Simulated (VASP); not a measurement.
# Al15N15O (a cell with a defect) in VASP: notebook, part 2 of 2

VASP 6.6.1.

**3. Single point, LDA, collinear spin**

INCAR

```
SYSTEM = Al15N15O
ALGO = Normal ; EDIFF = 1E-7
ENCUT = 520 ; ISIF = 2
ISMEAR = -1 ; ISPIN = 2
LASPH = .TRUE. ; LCHARG = .TRUE.
LELF = .TRUE. ; LORBIT = 11
LREAL = Auto ; LVHAR = .TRUE.
LWAVE = .FALSE. ; MAGMOM = 0 0 0 0 0 0 0 0 0 0 0 0 0 0 0 0.04 0.03 0.05 0.52 0.34 0.01 0.06 0 0.36 0.01 0.06 0 0.01 0 0 0.01
NBANDS = 88 ; NELM = 150
NUPDOWN = 2.0 ; PREC = Accurate
SIGMA = 0.01
```

KPOINTS

```
Automatic mesh
0
Gamma
  1 1 1
  0.25 0.25 0.25
```

POSCAR

```
Al15N15O
1.0
    6.2595139128      0.0000000578      0.0000000000
   -3.1297570064      5.4208980350      0.0000000000
    0.0000000000      0.0000000000     10.0348065929
Al O N
15 1 15
Direct
    0.3339123700      0.1683017992      0.2517760653
    0.3369962538      0.1662624986      0.7511146094
    0.1673217816      0.3356418600      1.0004185717
    0.3394946178      0.6696261838      0.2519266011
    0.1714818985      0.8354260642      0.4981343105
    0.3385648802      0.6758112994      0.7479443661
    0.1674906658      0.8345954502      1.0013803471
    0.8319788204      0.1623902144      0.2511249514
    0.6666813708      0.3312279909      0.4981366178
    0.8279957909      0.1650329078      0.7479241854
    0.6678430969      0.3355040977      1.0012595450
    0.8356523230      0.6668119464      0.2488670967
    0.6723335846      0.8280449909      0.5026429269
    0.8362514119      0.6673505938      0.7499191325
    0.6692843441      0.8336600718      0.9985635010
    0.3421019446      0.1605606455      0.4355078901
    0.1686986652      0.3329767867      0.1919601989
    0.3333924846      0.1690216697      0.9410079279
    0.1691380471      0.3353294953      0.7131641186
    0.3604773826      0.7074748495      0.4355281947
    0.1705840247      0.8346176298      0.1902835411
    0.3338025572      0.6706717197      0.9394790527
    0.1701864441      0.8372068129      0.6875606974
    0.7918554301      0.1394290852      0.4347417525
    0.6675407678      0.3320620667      0.1900639470
    0.8320667517      0.1694248910      0.9393481059
    0.6663166284      0.3331140323      0.6874519781
    0.8374463185      0.6648825370      0.4391098872
    0.6712807706      0.8302606451      0.1859020779
    0.8350366416      0.6680176350      0.9388764086
    0.6713684571      0.8323485204      0.6923063384
```

Potentials or basis: VASP PAW LDA potentials, release 64 (Al, O, N).

Launch:

```
> cat potpaw_LDA.64/Al/POTCAR potpaw_LDA.64/O/POTCAR potpaw_LDA.64/N/POTCAR > POTCAR
> mpirun -np 1 vasp_std > vasp.out
```

OUTCAR:

```text
SYSTEM = Al15N15O
   EDIFF = 1E-7
   ENCUT = 520
   ISIF = 2
   ISMEAR = -1
   ISPIN = 2
   LASPH = .TRUE.
   LORBIT = 11
   LREAL = Auto
   NELM = 150
   NUPDOWN = 2.0
   PREC = Accurate

 ion  position               nearest neighbor table
   1  0.334  0.168  0.252-  16 1.85  17 1.89  21 1.91  25 1.91   9 3.06   5 3.06   7 3.10  11 3.10
                             3 3.10   4 3.12   8 3.12  12 3.13  12 3.13   8 3.14   4 3.14
   2  0.337  0.166  0.751-  19 1.87  23 1.89  27 1.90  18 1.91   6 3.08  10 3.08  11 3.09   7 3.09
                             3 3.10   9 3.10   5 3.11  14 3.13  14 3.13  10 3.18   6 3.18
   3  0.167  0.336  0.000-  18 1.90  22 1.92  26 1.92  17 1.92   8 3.10   2 3.10   1 3.10   4 3.11
                             7 3.12  11 3.13  15 3.13  15 3.13  10 3.13  11 3.13   6 3.13   7 3.14
   4  0.339  0.670  0.252-  20 1.85  21 1.91  29 1.92  17 1.92   5 3.06   8 3.08  13 3.10   3 3.11
                             7 3.11  15 3.11  12 3.11   1 3.12   1 3.14  12 3.15   8 3.18
   5  0.171  0.835  0.498-  20 1.84  16 1.87  23 1.90  28 1.91   1 3.06   4 3.06   6 3.07  12 3.09
                             9 3.10  13 3.10   2 3.11  14 3.11   9 3.16  13 3.16
   6  0.339  0.676  0.748-  19 1.88  23 1.89  31 1.89  22 1.92  13 3.06  10 3.06   5 3.07   2 3.08
                            15 3.09   7 3.11  14 3.12   3 3.13  14 3.14   2 3.18  10 3.20
   7  0.167  0.835  0.001-  22 1.89  21 1.90  30 1.91  18 1.91  12 3.07   2 3.09   1 3.10  14 3.10
                             4 3.11   6 3.11  15 3.12   3 3.12  11 3.13  11 3.13   3 3.14  15 3.14
   8  0.832  0.162  0.251-  24 1.86  25 1.91  29 1.92  17 1.92   9 3.07   4 3.08  15 3.10  11 3.10
                             3 3.10  13 3.11  12 3.11   1 3.12   1 3.14  12 3.15   4 3.18
   9  0.667  0.331  0.498-  24 1.84  16 1.87  27 1.90  28 1.90   1 3.06   8 3.07  10 3.07  13 3.09
[... 15 lines left out ...]
  18  0.333  0.169  0.941-   3 1.90   2 1.91  11 1.91   7 1.91
  19  0.169  0.335  0.713-   2 1.87   6 1.88  10 1.88
  20  0.360  0.707  0.436-  13 1.83   5 1.84   4 1.85
  21  0.171  0.835  0.190-   7 1.90  12 1.91   1 1.91   4 1.91
  22  0.334  0.671  0.939-   7 1.89  15 1.91   3 1.92   6 1.92
  23  0.170  0.837  0.688-   6 1.89   2 1.89   5 1.90  14 1.92
  24  0.792  0.139  0.435-  13 1.83   9 1.84   8 1.86
  25  0.668  0.332  0.190-  11 1.89  12 1.91   1 1.91   8 1.91
  26  0.832  0.169  0.939-  11 1.90  15 1.91   3 1.92  10 1.92
  27  0.666  0.333  0.687-  10 1.89   2 1.90   9 1.90  14 1.92
  28  0.837  0.665  0.439-  13 1.89   9 1.90   5 1.91  12 1.91
  29  0.671  0.830  0.186-  15 1.88  12 1.89   8 1.92   4 1.92
[... 1188 lines left out ...]

------------------------ aborting loop because EDIFF is reached ----------------------------------------

  FORCE on cell =-STRESS in cart. coord.  units (eV):
  Direction    XX          YY          ZZ          XY          YZ          ZX
  --------------------------------------------------------------------------------------
  -------------------------------------------------------------------------------------
  Total      -15.2214667    -18.3921168     -9.5195849     -2.7821091      0.0469800      0.1319954
  in kB      -71.6219644    -86.5409070    -44.7927512    -13.0907306      0.2210561      0.6210813
  external PRESSURE =     -67.6518742 kB  Pullay stress =       0.0000000 kB

 VOLUME and BASIS-vectors are now :
 -----------------------------------------------------------------------------
  energy-cutoff  :      520.00
  volume of cell :      340.50
      direct lattice vectors                 reciprocal lattice vectors
     6.259513913  0.000000058  0.000000000     0.159756813  0.092235641  0.000000000
    -3.129757006  5.420898035  0.000000000    -0.000000002  0.184471279  0.000000000
     0.000000000  0.000000000 10.034806593     0.000000000  0.000000000  0.099653141

 POSITION                                       TOTAL-FORCE (eV/Angst)
 -----------------------------------------------------------------------------------
      1.56339      0.91235      2.52652         0.072606     -0.036716      0.037018
      1.58907      0.90129      7.53729        -0.014818      0.021683     -0.074124
     -0.00312      1.81948      0.00420        -0.123297      0.054279     -0.090430
      0.02930      3.62998      2.52803         0.054539     -0.167935     -0.146682
     -1.54129      4.52876      4.99868        -0.219601      0.186806      0.104701
      0.00413      3.66350      7.50548         0.096964     -0.271604      0.035110
[... 23 lines left out ...]
      3.13619      3.62126      9.42144         0.162777     -0.095568      0.034334
      1.59739      4.51208      6.94716        -0.175285      0.085406     -0.157397
 -----------------------------------------------------------------------------------
    total drift:                               -0.002475      0.001822      0.006983

  FREE ENERGIE OF THE ION-ELECTRON SYSTEM (eV)
  ---------------------------------------------------
  free  energy   TOTEN  =      -252.4705499910 eV

  energy  without entropy=     -252.4705496472  energy(sigma->0) =     -252.47054982

 total charge

# of ion       s       p       d       tot
------------------------------------------
    1        0.375   0.428   0.000   0.802
    2        0.383   0.451   0.000   0.834
    3        0.376   0.431   0.000   0.807
    4        0.380   0.442   0.000   0.822
    5        0.375   0.435   0.000   0.810
    6        0.382   0.446   0.000   0.828
[... 23 lines left out ...]
   30        1.217   2.583   0.000   3.800
   31        1.217   2.596   0.000   3.813
--------------------------------------------------
tot         25.583  48.508   0.000  74.092

 magnetization (x)

# of ion       s       p       d       tot
------------------------------------------
    1       -0.000   0.000   0.000   0.000
    2       -0.002  -0.003   0.000  -0.005
    3        0.001   0.000   0.000   0.001
    4       -0.001  -0.001   0.000  -0.002
    5       -0.001  -0.001   0.000  -0.002
    6       -0.002  -0.003   0.000  -0.005
[... 23 lines left out ...]
   30       -0.000   0.001   0.000   0.001
   31       -0.001   0.002   0.000   0.002
--------------------------------------------------
tot          0.023   1.286   0.000   1.308
```

OSZICAR:

```text
N       E                     dE             d eps       ncg     rms          rms(c)
DAV:   1     0.509351911934E+03    0.50935E+03   -0.58673E+04  2112   0.129E+03
DAV:   2    -0.235350637514E+03   -0.74470E+03   -0.71719E+03  2672   0.257E+02
[... 10 lines left out ...]
DAV:  13    -0.252470556100E+03   -0.16326E-04   -0.13067E-03  2584   0.118E-01    0.649E-02
DAV:  14    -0.252470551923E+03    0.41764E-05   -0.13579E-04  2680   0.455E-02    0.301E-02
DAV:  15    -0.252470550649E+03    0.12744E-05   -0.73752E-05  2560   0.257E-02    0.175E-02
DAV:  16    -0.252470549871E+03    0.77823E-06   -0.12553E-05  2880   0.114E-02    0.955E-03
DAV:  17    -0.252470550070E+03   -0.19876E-06   -0.21471E-06  2672   0.523E-03    0.365E-03
DAV:  18    -0.252470550030E+03    0.39458E-07   -0.15217E-06  2360   0.349E-03    0.233E-03
DAV:  19    -0.252470549991E+03    0.39019E-07   -0.43733E-07  1712   0.210E-03
   1 F= -.25247055E+03 E0= -.25247055E+03  d E =-.343890E-06  mag=     2.0000
```

stdout:

```text
POSCAR found type information on POSCAR AlO N
 POSCAR found :  3 types and      31 ions
 scaLAPACK will be used
 LDA part: xc-table for (Slater(with rela. corr.)+CA(PZ))
 , standard interpolation
 POSCAR, INCAR and KPOINTS ok, starting setup
 FFT: planning ... GRIDC
 FFT: planning ... GRID_SOFT
 FFT: planning ... GRID
 WAVECAR not read
 entering main loop
```

Wall time 5.8 min (1 thread of Intel Xeon 6975P-C (Granite Rapids), shared host); peak memory 0.5 GiB.

What came out:

- Free energy: -252.4705 eV
- Pressure: -6.8 GPa
- Largest force: 0.569 eV/Å
- Net moment: 2.00 μB per cell
- Site moments: Al +0.00, -0.01, -0.00 (each value once); O +0.03; N +0.02, +0.04, +0.44, +0.33, +0.01, +0.05, +0.00, +0.34 (each value once) μB
- Valence electrons inside the program's atomic spheres: Al 0.80, 0.83, 0.81, 0.82, 0.85 (each value once); O 5.08; N 3.78, 3.79, 3.69, 3.73, 3.80, 3.81 (each value once)

Forces in eV/Å, atoms in the order of the input:
```
Al   0.073 -0.037  0.037
Al  -0.015  0.022 -0.074
Al  -0.123  0.054 -0.090
Al   0.055 -0.168 -0.147
Al  -0.220  0.187  0.105
Al   0.097 -0.272  0.035
Al  -0.074  0.070 -0.042
Al   0.164  0.025 -0.089
Al  -0.204  0.045  0.081
Al   0.292  0.065  0.016
Al  -0.081  0.025 -0.049
Al   0.128 -0.078  0.036
Al   0.150 -0.040  0.262
Al   0.119 -0.086 -0.009
Al  -0.136  0.080 -0.060
O    0.470 -0.300 -0.110
N   -0.170  0.117 -0.027
N    0.207 -0.108  0.044
N   -0.217  0.079  0.105
N   -0.081 -0.079 -0.131
N   -0.167  0.071  0.048
N    0.146 -0.050  0.054
N   -0.126  0.085  0.041
N    0.008  0.167 -0.099
N   -0.141  0.096  0.052
N    0.140 -0.118  0.082
N   -0.149  0.074  0.060
N    0.048 -0.032 -0.075
N   -0.181  0.115  0.065
N    0.163 -0.096  0.034
N   -0.175  0.085 -0.157
```

Caveat: the k points lie up to 1.16 Å⁻¹ apart; the total moment is fixed, so each spin has its own Fermi level.
